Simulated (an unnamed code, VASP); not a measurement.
## CdAu: VASP beside the unnamed code

The input INCAR:

```
SYSTEM = CdAu
ALGO     = Fast           ! electronic algorithm
EDIFF    = 1E-7           ! SCF threshold, eV
ENCUT    = 520            ! plane-wave cutoff, eV
GGA      = PS             ! functional
ISIF     = 2              ! what is computed and relaxed
ISMEAR   = 0              ! smearing method
LASPH    = .TRUE.         ! aspherical terms in the spheres
LCHARG   = .FALSE.        ! write CHGCAR
LREAL    = .FALSE.        ! projectors in reciprocal space
LWAVE    = .FALSE.        ! write WAVECAR
NBANDS   = 18             ! bands
NELM     = 60             ! most SCF steps
PREC     = Accurate       ! precision mode
SIGMA    = 0.15           ! smearing width, eV
```

The input KPOINTS:

```
k-points
0
G
  18 18 12
  0 0 0
```

File POSCAR:

```
CdAu
1.0
    3.2474349585      0.0000000000      0.0000000000
   -1.6237174792      2.8123611712      0.0000000000
    0.0000000000      0.0000000000      4.6431825036
Cd Au
1 1
Direct
    0.0000000000      0.0000000000      0.0000000000
    0.3333333333      0.6666666667      0.5000000000
```

Input for the unnamed code:

```yaml
crystal:
  lattice:
    - [3.2474349585, 0.0, 0.0]
    - [-1.6237174792, 2.8123611712, 0.0]
    - [0.0, 0.0, 4.6431825036]
  atoms:
    - { symbol: Cd, position: [0.0, 0.0, 0.0] }
    - { symbol: Au, position: [0.3333333333, 0.6666666667, 0.5] }
basis:
  ecutwfc: 420
kpoints:
  mp_grid: { grid: [18, 18, 12] }
hamiltonian:
  xc: pbesol
scf:
  occupations: { method: gaussian, width: 0.15 }
output:
  forces: true
  stress: true
  eigenvalues: true
  write_density: true
  write_potential: true
  elf: true
  volumetric_format: npy
```

Alike in both runs: task single point; functional PBEsol; k mesh 18 × 18 × 12; occupations gaussian, width 0.15 eV; no spin polarisation.

|  | VASP | unnamed code |
| --- | --- | --- |
| version | VASP 6.6.1 | unnamed code |
| potentials or method | VASP PAW PBE potentials, release 64 (Cd, Au), cutoff 520 eV | scalar-relativistic, plane waves, PAW |
| valence electrons in the cell | 23 | 39 |

|  | VASP | unnamed code | unnamed code less VASP |
| --- | --- | --- | --- |
| gap on the k mesh at the Fermi level (eV) | none | none | - |
| pressure (GPa) | -10.2 | -10.4 | -0.24 |
| traceless stress, the component that is largest in VASP (GPa) | -1.23 | -1.35 | -0.115 |

VASP's potentials were made for PBE, not for PBEsol. A gap of «none» marks a metal or a gap that the smearing closes. VASP's potentials hold 23 valence electrons a cell and the unnamed code's 39, so a difference there can come from the potentials and not from the codes.

Spin-orbit coupling is off throughout.

How long it took:

|  | VASP | unnamed code |
| --- | --- | --- |
| wall time | not given | 13 s |
| run on | 1 core | 1 thread |
| processor | virtual AMD Turin | Intel Xeon Gold 6455B (Sapphire Rapids) |
| launch command | `mpirun -np 1 vasp_std > vasp.out` | `dft run input.yaml --threads 1 --pin off --max-ram 2048MiB --backend cpu --events-out ev --progress --plain --runs-dir out` |

Each run was timed once on a host shared with other jobs, which can slow it. A time includes anything else that the run computed. The unnamed code was a development build. These times show the scale of the cost.
